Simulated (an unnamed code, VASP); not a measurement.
# ZrSe2: VASP beside the unnamed code

Aim: how closely do two programs agree when they are given the same cell, functional and k mesh? The cell is taken from a series of VASP runs on this material, whose earlier steps may have relaxed, scaled or displaced it; both programs get it as it stands.

Main program and level: unnamed code; plane waves, with VASP 6.6.1 beside it; relaxation of cell and atoms at PBEsol.

## 1. The starting structure

Symmetry: P-3m1, No. 164, trigonal system. Conventional cell: a = 3.732 Å, b = 3.732 Å, c = 6.140 Å, α = 90.00°, β = 90.00°, γ = 120.00°. Nearest to Zr lie 6 Se at 2.68 Å. Nearest to Se lie 3 Zr at 2.68 Å. Farther neighbours and most contacts between anions are not listed.

As a file:

```cif
data_structure
_symmetry_space_group_name_H-M 'P 1'
_symmetry_Int_Tables_number 1
_cell_length_a 3.7318
_cell_length_b 3.7318
_cell_length_c 6.1396
_cell_angle_alpha 90.000
_cell_angle_beta 90.000
_cell_angle_gamma 120.000
_cell_volume 74.05
loop_
_atom_site_label
_atom_site_type_symbol
_atom_site_fract_x
_atom_site_fract_y
_atom_site_fract_z
_atom_site_occupancy
Zr1 Zr 0.00000 0.00000 0.00000 1
Se2 Se 0.33333 0.66667 0.25881 1
Se3 Se 0.66667 0.33333 0.74119 1
```

## 2. VASP: relaxation of cell and atoms, PBEsol

The relaxed volume is the usual yardstick between codes: its relative difference is about their pressure difference at one cell divided by the bulk modulus.

Lines of VASP's logs that name or quote its potential files are left out.

Input file INCAR:

```
SYSTEM = ZrSe2
PREC = Accurate
ENCUT = 450
EDIFF = 1E-07
NELM = 100
ISMEAR = 0
SIGMA = 0.03
LREAL = .FALSE.
ALGO = Normal
GGA = PS
NBANDS = 18
LASPH = .TRUE.
LORBIT = 11
LWAVE = .FALSE.
LCHARG = .FALSE.
KPAR = 4
IBRION = 2
NSW = 50
ISIF = 3
EDIFFG = -0.002
```

Input file POSCAR:

```
ZrSe2
1.0
    3.7318372172      0.0000000000      0.0000000000
   -1.8659186086      3.2318658329      0.0000000000
    0.0000000000      0.0000000000      6.1396454107
Zr Se
1 2
Direct
    0.0000000000      0.0000000000      0.0000000000
    0.3333333333      0.6666666667      0.2588077701
    0.6666666667      0.3333333333      0.7411922299
```

Input file KPOINTS:

```
Automatic mesh
0
Gamma
10 10 6
0 0 0
```

Potentials, in the order of the species: Zr_sv and Se (PBE family, release 64).

Started as:

```console
$ mpirun -np 4 vasp_std
```

Numbers of over 12 decimals in the logs are rounded to 6 here.

Output:

```text
[banner, memory and clock lines left out]
running    4 mpi-ranks, on    1 nodes
 distrk:  each k-point on    1 cores,    4 groups
 distr:  one band on    1 cores,    1 groups

 POSCAR found type information on POSCAR ZrSe
 POSCAR found :  2 types and       3 ions
|                                                                             |
|               ----> ADVICE to this user running VASP <----                  |
|                                                                             |
|     You enforced a specific xc type in the INCAR file but a different       |
|     [... a line on the potential file left out ...]
|     I HOPE YOU KNOW WHAT YOU ARE DOING!                                     |
|                                                                             |

 LDA part: xc-table for (Slater+PW92), standard interpolation
 POSCAR, INCAR and KPOINTS ok, starting setup
 FFT: planning ... GRIDC
 FFT: planning ... GRID_SOFT
 FFT: planning ... GRID
 WAVECAR not read
 entering main loop
       N       E                     dE             d eps       ncg     rms          rms(c)
DAV:   1     0.149274371768E+03    0.14927E+03   -0.10838E+04  2592   0.109E+03
DAV:   2    -0.137113339588E+02   -0.16299E+03   -0.15980E+03  3362   0.264E+02
DAV:   3    -0.221101558445E+02   -0.83988E+01   -0.83534E+01  4208   0.545E+01
DAV:   4    -0.223389401309E+02   -0.22878E+00   -0.22854E+00  3684   0.762E+00
DAV:   5    -0.223435142172E+02   -0.45741E-02   -0.45727E-02  3876   0.871E-01    0.140E+01
DAV:   6    -0.209044800803E+02    0.14390E+01   -0.51800E+00  2976   0.124E+01    0.574E+00
DAV:   7    -0.208225032966E+02    0.81977E-01   -0.45074E-01  3008   0.371E+00    0.273E+00
DAV:   8    -0.208145440097E+02    0.79593E-02   -0.92802E-02  3468   0.178E+00    0.490E-01
DAV:   9    -0.208143678276E+02    0.17618E-03   -0.10561E-02  2958   0.756E-01    0.232E-01
DAV:  10    -0.208145000962E+02   -0.13227E-03   -0.92250E-04  3948   0.229E-01    0.107E-01
DAV:  11    -0.208144682992E+02    0.31797E-04   -0.43355E-05  3086   0.451E-02    0.238E-02
DAV:  12    -0.208144719224E+02   -0.36232E-05   -0.14530E-05  3402   0.246E-02    0.716E-03
DAV:  13    -0.208144720083E+02   -0.85854E-07   -0.61849E-07  3296   0.539E-03
   1 F= -.20814472E+02 E0= -.20814464E+02  d E =-.208145E+02
 curvature:   0.00 expect dE= 0.000E+00 dE for cont linesearch  0.000E+00
 trial: gam= 0.00000 g(F)=  0.608E-07 g(S)=  0.987E-06 ort = 0.000E+00 (trialstep = 0.100E+01)
 search vector abs. value=  0.105E-05
 reached required accuracy - stopping structural energy minimisation
```

OUTCAR, selected parts (step 2):

```text
ion  position               nearest neighbor table
   1  0.000  0.000  0.000-   2 2.68   3 2.68   3 2.68   2 2.68   3 2.68   2 2.68
   2  0.333  0.667  0.259-   1 2.68   1 2.68   1 2.68
   3  0.667  0.333  0.741-   1 2.68   1 2.68   1 2.68

  LATTYP: Found a hexagonal cell.
 ALAT       =     3.7318372172
 C/A-ratio  =     1.6452071871

 Subroutine GETGRP returns: Found 12 space group operations
 (whereof 12 operations were pure point group operations)

The static configuration has the point symmetry D_3d.

 Found     72 irreducible k-points:

   k-points           NKPTS =     72   k-points in BZ     NKDIM =     72   number of bands    NBANDS=     18

   dimension x,y,z NGX =    28 NGY =   28 NGZ =   42
   dimension x,y,z NGXF=    56 NGYF=   56 NGZF=   84

   ENCUT  =  450.0 eV  33.07 Ry    5.75 a.u.   6.45  6.45 10.62*2*pi/ulx,y,z

   NELECT =      24.0000    total number of electrons

 k-points in reciprocal lattice and weights: Automatic mesh
   0.00000000  0.00000000  0.00000000       0.002
   0.10000000  0.00000000  0.00000000       0.010
   0.20000000  0.00000000  0.00000000       0.010
   0.30000000 -0.00000000  0.00000000       0.010
   0.40000000  0.00000000  0.00000000       0.010
   0.50000000 -0.00000000  0.00000000       0.005
   0.10000000  0.10000000  0.00000000       0.010
   0.20000000  0.10000000  0.00000000       0.020
   0.30000000  0.10000000  0.00000000       0.020
[...]
0.40000000  0.20000000  0.50000000       0.010
   0.30000000  0.30000000  0.50000000       0.010

 average (electrostatic) potential at core
       1 -79.4529       2 -52.9488       3 -52.9488

 E-fermi :   4.6773

 k-point     1 :       0.0000    0.0000    0.0000
  band No.  band energies     occupation
    ...
      8       1.9600      2.00000
      9       1.9600      2.00000
     10       4.6100      1.99850
     11       4.6352      1.95312
     12       4.6352      1.95312
     13       5.6476      0.00000
     14       5.6476      0.00000
     15       5.9456      0.00000
     16       8.8253      0.00000
     17       8.8253      0.00000
    ...

 k-point     2 :       0.1000    0.0000    0.0000
  band No.  band energies     occupation
    ...
      8       1.7917      2.00000
      9       2.0123      2.00000
     10       3.7651      2.00000
     11       4.2432      2.00000
     12       4.5726      2.00000
     13       5.6813      0.00000
     14       6.0404      0.00000
     15       6.1592      0.00000
     16       8.4976      0.00000
     17       8.8163      0.00000
    ...

 k-point     3 :       0.2000    0.0000    0.0000
  band No.  band energies     occupation
    ...
      8       1.4821      2.00000
      9       2.1253      2.00000
     10       2.3862      2.00000
     11       3.7065      2.00000
     12       4.1811      2.00000
     13       5.4554      0.00000
     14       6.5487      0.00000
     15       6.5665      0.00000
     16       8.6593      0.00000
     17       8.9373      0.00000
    ...

  Total       -0.0040867     -0.0040867     -0.0052906      0.0000000     -0.0000000      0.0000000
  in kB       -0.0884234     -0.0884234     -0.1144703      0.0000000     -0.0000000      0.0000000
  external PRESSURE =      -0.0971057 kB  Pullay stress =       0.0000000 kB

  energy-cutoff  :      450.00
  volume of cell :       74.05
      direct lattice vectors                 reciprocal lattice vectors
     3.731837217  0.000000000  0.000000000     0.267964528  0.154709393  0.000000000
    -1.865918609  3.231865833  0.000000000     0.000000000  0.309418785  0.000000000
     0.000000000  0.000000000  6.139645411     0.000000000  0.000000000  0.162875856

 POSITION                                       TOTAL-FORCE (eV/Angst)
 -----------------------------------------------------------------------------------
      0.00000      0.00000      0.00000         0.000000      0.000000      0.000000
     -0.00000      2.15458      1.58899        -0.000000      0.000000     -0.000794
      1.86592      1.07729      4.55066         0.000000      0.000000      0.000794
 -----------------------------------------------------------------------------------
    total drift:                               -0.000000      0.000000      0.000000

  FREE ENERGIE OF THE ION-ELECTRON SYSTEM (eV)
  ---------------------------------------------------
  free  energy   TOTEN  =       -20.8144720083 eV

  energy  without entropy=      -20.8144555536  energy(sigma->0) =      -20.81446378

 reached required accuracy - stopping structural energy minimisation

 total charge
# of ion       s       p       d       tot
------------------------------------------
    1        2.173   6.008   1.496   9.676
    2        1.465   2.388   0.031   3.883
    3        1.465   2.388   0.031   3.883
--------------------------------------------------
tot          5.103  10.783   1.557  17.443

[... 3 further parts left out ...]
```

## 3. The unnamed code: relaxation of cell and atoms, PBEsol

The unnamed code runs on its default PAW (the set named soft_2) files.

The same cell, functional, mesh and smearing now go to the unnamed code, which takes its cutoff from its data sets.

Input file input.yaml:

```yaml
crystal:
  lattice:
    - [3.7318372172, 0.0, 0.0]
    - [-1.8659186086, 3.2318658329, 0.0]
    - [0.0, 0.0, 6.1396454107]
  atoms:
    - { symbol: Zr, position: [0.0, 0.0, 0.0] }
    - { symbol: Se, position: [0.3333333333, 0.6666666667, 0.2588077701] }
    - { symbol: Se, position: [0.6666666667, 0.3333333333, 0.7411922299] }
hamiltonian:
  xc: pbesol
  pseudopotentials: { kind: paw }
kpoints:
  mp_grid: { grid: [10, 10, 6] }
scf:
  occupations: { method: gaussian, width: 0.03 }
relax:
  f_tol: 0.01
  max_steps: 60
  cell: { stress_tol: 0.05 }
output:
  forces: true
  stress: true
```

Started as:

```console
$ dft run input.yaml --threads 4 --pin off --max-ram 9216MiB --backend cpu --events-out ev --progress --plain --runs-dir out
```

Output:

```text
Engine: dft, aarch64-unknown-linux-gnu
Pseudopotentials: kind: paw
Pseudopotential: Zr, paw, valence charge 12, recommended cutoff 420 eV (normal), Zr.paw
Pseudopotential: Se, paw, valence charge 16, recommended cutoff 420 eV (normal), Se.paw
Functional definition: PBEsol
  exchange = pbesol_x
  correlation = pbesol_c
Crystal: 3 atoms, lattice volume = 74.049 Å³
Basis set: ecut = 420 eV, 1449 PW (Γ), exchange–correlation on 50×50×90 points (8 copies of the dense FFT grid, shifted against one another)
Bands: 27, of which v1, the nominal top of the filled ones, is band 22 counted from 1 (21 counted from 0)
Symmetry: 12 space group operations
Space group: P-3m1 (ITA 164), of the structure as read, at distance tolerance 4.2e-5 Å
k-points: 72 of 600
Non-local potential: Zr, projectors of the file, l = 0: 3, l = 1: 2, l = 2: 2, l = 3: 2
Non-local potential: Se, projectors of the file, l = 0: 2, l = 1: 2, l = 2: 3, l = 3: 1
PAW form: soft (Blöchl's): semilocal exchange-correlation on the pseudo side does not see the compensation charge
PAW frozen core: Zr, regenerated for the run's functional, and the local potential with it (the file was generated under x = pbe(κ = 0.804, μ = 0.219515), c = pbe(β = 0.066725))
PAW frozen core: Se, regenerated for the run's functional, and the local potential with it (the file was generated under x = pbe(κ = 0.804, μ = 0.219515), c = pbe(β = 0.066725))
PAW one-centre angular grid: Zr, 590 points (default); XC on 64 Gauss nodes
PAW one-centre angular grid: Se, 590 points (default); XC on 64 Gauss nodes
Initial density: superposition of atomic densities (neutral atoms: chi_scale 0, normalization atom), corrected by the library's trained network
Initial wavefunctions: pseudopotential atomic-orbital guess
Functional: x = pbesol(κ = 0.804, μ = 0.123457), c = pbesol(β = 0.046)
SCF iter   1: F=—  HF=-14981.084829 eV  |F-HF|=—  |Δ(HF+E_count)|=         —  Δρ=2.33e-3  dr2=4.59e-3  ethr=1.77e-3  ⟨swp⟩=6.0  Hψ=7812  notcnv=0
preconditioner: auto → Resta (q_TF=auto, 2.502 Å⁻¹)  ε∞=5.7  [insulator: Δε(μ)=0.074 eV  Ē_g=7.989 eV  σ=0.030 eV  W_gap=0.92  n_scr=22 (ndim 8)  ℏωp=17.3 eV  f_vac=0.041  D(μ)=0.07/eV (n_scr^D=0)  ε∞_Penn≈5.7]
SCF iter   2: F=—  HF=-14981.083673 eV  |F-HF|=—  |Δ(HF+E_count)|=   1.16e-3  Δρ=1.26e-3  dr2=1.04e-3  ethr=1.04e-5  ⟨swp⟩=2.1  Hψ=4174  notcnv=0  defer=52
SCF iter   3: F=—  HF=-14981.083719 eV  |F-HF|=—  |Δ(HF+E_count)|=   4.56e-5  Δρ=5.95e-4  dr2=2.86e-4  ethr=2.35e-6  ⟨swp⟩=2.0  Hψ=2183  notcnv=0  defer=52
SCF iter   4: F=—  HF=-14981.083768 eV  |F-HF|=—  |Δ(HF+E_count)|=   4.90e-5  Δρ=1.12e-4  dr2=1.79e-5  ethr=6.49e-7  ⟨swp⟩=2.0  Hψ=2450  notcnv=0  defer=52
SCF iter   5: F=—  HF=-14981.083772 eV  |F-HF|=—  |Δ(HF+E_count)|=   3.72e-6  Δρ=4.01e-5  dr2=1.22e-6  ethr=4.06e-8  ⟨swp⟩=2.0  Hψ=2451  notcnv=0  defer=52
SCF iter   6: F=—  HF=-14981.083774 eV  |F-HF|=—  |Δ(HF+E_count)|=   1.69e-6  Δρ=1.39e-5  dr2=1.83e-7  ethr=2.76e-9  ⟨swp⟩=2.0  Hψ=3408  notcnv=0  defer=52
SCF iter   7: F=-14981.083774 eV  HF=-14981.083774 eV  |F-HF|=5.04e-9  |Δ(HF+E_count)|=   2.96e-7  Δρ=2.60e-6  dr2=9.10e-9  ethr=2.27e-10  ⟨swp⟩=4.1  Hψ=6649  notcnv=0
SCF 1 converged in 7 iterations: F = -14981.083774 eV  dr2 = 9.10e-9
  greatest PAW one-centre occupation: 1.000 electrons in one spin orbital (limit 2), on the Se atom at site 2 (counted from 0), in its partial waves of l = 2
relax step   1: F+E_penalty+E_count = -14981.08377382 eV  Δ(F+E_penalty+E_count) = +0.000e0 eV  max|allowed force component| = 2.888e-2 eV/Å  Δτ_max = 0.0000 Å  P = -0.179 GPa  Ω = 74.049 Å³  (7 SCF iters, dr2 threshold 1.00e-7 eV, accepted)
[...]
relax step   2: F+E_penalty+E_count = -14981.08350199 eV  Δ(F+E_penalty+E_count) = +2.718e-4 eV  max|allowed force component| = 6.292e-2 eV/Å  Δτ_max = 0.0077 Å  P = +0.298 GPa  Ω = 73.953 Å³  energy of the carried Pulay correction = +1.149e-5 eV  (5 SCF iters, dr2 threshold 9.31e-8 eV, rejected (line search))
[...]
relax step   3: F+E_penalty+E_count = -14981.08388180 eV  Δ(F+E_penalty+E_count) = -1.080e-4 eV  max|allowed force component| = 7.180e-4 eV/Å  Δτ_max = 0.0013 Å  P = +0.008 GPa  Ω = 73.940 Å³  energy of the carried Pulay correction = +1.303e-5 eV  (8 SCF iters, accepted)
[...]
relax step   4: F+E_penalty+E_count = -14981.08386837 eV  Δ(F+E_penalty+E_count) = +1.344e-5 eV  max|allowed force component| = 7.122e-4 eV/Å  Δτ_max = 0.0000 Å  P = +0.008 GPa  Ω = 73.940 Å³  stress off target by 1.44e-2 GPa  SCF on the basis re-selected at this cell (its energy is not comparable with the rows above)  (3 SCF iters)
basis re-selected at this cell: Δ(F+E_penalty+E_count) = +1.344e-5 eV, ΔP = +0.000 GPa vs the last step (what re-selecting the basis moved, of the pressure what is left beyond the Pulay correction that the steps carried, after the strain that the cell walked since its last selection, with what the two solves' SCF thresholds leave and, on support functions, any second-order correction that the steps lacked; it is no m [...]
SCF converged after 3 iterations
Free energy (F): -14981.083868 eV
Harris-Foulkes:  -14981.083868 eV  (|F-HF|=2.73e-11)
Internal energy: -14981.083854 eV  (E = F + TS)
E sigma→0 (E₀):  -14981.083861 eV
Entropy (-TS):   -0.000015 eV (-0.005 meV/atom)
Fermi energy:    9.355001 eV
--- Per-component energies (eV) ---
  E_band       = -876.240289
  E_kinetic    = 571.022324
  E_local      = -5704.246721  (includes V_loc(G=0)·N_el)
  E_nonlocal   = -1106.090787
  E_hartree    = 2697.576399
  E_xc         = -368.319458
  E_vxc        = -388.039139  (∫ρ·V_xc dr)
  E_paw        = -6634.570700  (= ΣΔE_a)
  E_vpaw       = 355.962322  (= ΣTr[D̂ρ^β])
  E_aug_tail   = -0.001161  (compensation charges beyond the density's cutoff)
  E_ewald      = -4438.636371
  E_core_change = 2.182621  (= ΣΔE_core)
  E_smearing   = -0.000015  (= −TS)
  E_closure    = -0.000000  (closes the sum)
  Σ components = -14981.083868   (vs F -14981.083868, Δ=0.00e0)
--- Forces (eV/Å), atoms counted from 1 ---
  atom   1  Zr     0.00000000     0.00000000     0.00000000
  atom   2  Se     0.00000000     0.00000000    -0.00071224
  atom   3  Se    -0.00000000     0.00000000     0.00071224
  max |Σ_I F_I| component: 6.57e-32 eV/Å
--- Stress (GPa, compression-positive) ---
        0.014385       0.000000       0.000000
       -0.000000       0.014385       0.000000
        0.000000       0.000000      -0.003849
  P = ⅓ Tr σ = 0.0083 GPa (0.083 kbar)
--- Relaxed structure (3 steps of the walk, 2 accepted, 1 SCFs on fresh bases) ---
  F+E_penalty+E_count = -14981.08386837 eV   max|allowed force component| = 7.122e-4 eV/Å   (the final SCF, on the basis selected at the relaxed cell)
  cell:  # Å, volume = 73.9403 Å³
    - [3.729482, 0.0, 0.0]
    - [-1.864741, 3.229826, 0.0]
    - [0.0, 0.0, 6.138375]
  atoms:
    - { symbol: Zr, position: [0.0, 0.0, 0.0] }
    - { symbol: Se, position: [0.333333, 0.666667, 0.258591] }
    - { symbol: Se, position: [0.666667, 0.333333, 0.741409] }
```

Elapsed: 7.1 s, on 4 threads of Arm Neoverse V1, shared host; peak memory 0.47 GiB; 27 s of CPU time.

## 4. Side by side

Known differences besides the potentials themselves: both relaxations stop at a tolerance, which leaves soft axes loose, and VASP keeps its plane-wave basis; the data sets hold 44 valence electrons in the unnamed code (default PAW (the set named soft_2) files) and 24 in VASP; the cutoff is 420 eV in the unnamed code and 450 eV in VASP; the unnamed code makes its cores anew for this functional, VASP keeps those of its PBE data sets; the unnamed code adds a Pulay correction to the stress that steers its cell, VASP none. Total energies have different zeros and are not compared.

Both answers:

```tsv
quantity	unnamed code	VASP	difference
volume (Å³)	73.94	74.05	-0.15 %
edge a after relaxation, in the typed setting (Å)	3.729	3.732	-0.06 %
edge c after relaxation, in the typed setting (Å)	6.138	6.140	-0.02 %
```

The walks stopped with 0.01 GPa left in the unnamed code and -0.01 GPa in VASP; each walk ends within a tolerance, so the volume difference is uncertain by about these residues over the bulk modulus, most in soft cells.

## 5. Outcome

| Item | Value |
| --- | --- |
| difference in volume (relaxation of cell and atoms, PBEsol) | -0.15 % |

What this shows: The difference in volume is -0.15 % (relaxation of cell and atoms, PBEsol), within the 1.2 % picked in this series as the mark of a large difference, as far as the stopping tolerances let one tell. How closely two codes agree says nothing of how well the functional describes the real material.

[Lines on the potential files, build, host, timing and source positions are cut from VASP's logs without a mark.]

[Logs are printed without paths, hosts, clocks, repeated set-up lines and the standing remarks that a program may print on its own settings, such as how far it seeks lower states.]

[Hosts, paths, dates, database ids (printed as entryN), source tags and the programs' standing remarks are cut or masked in the printed files.]
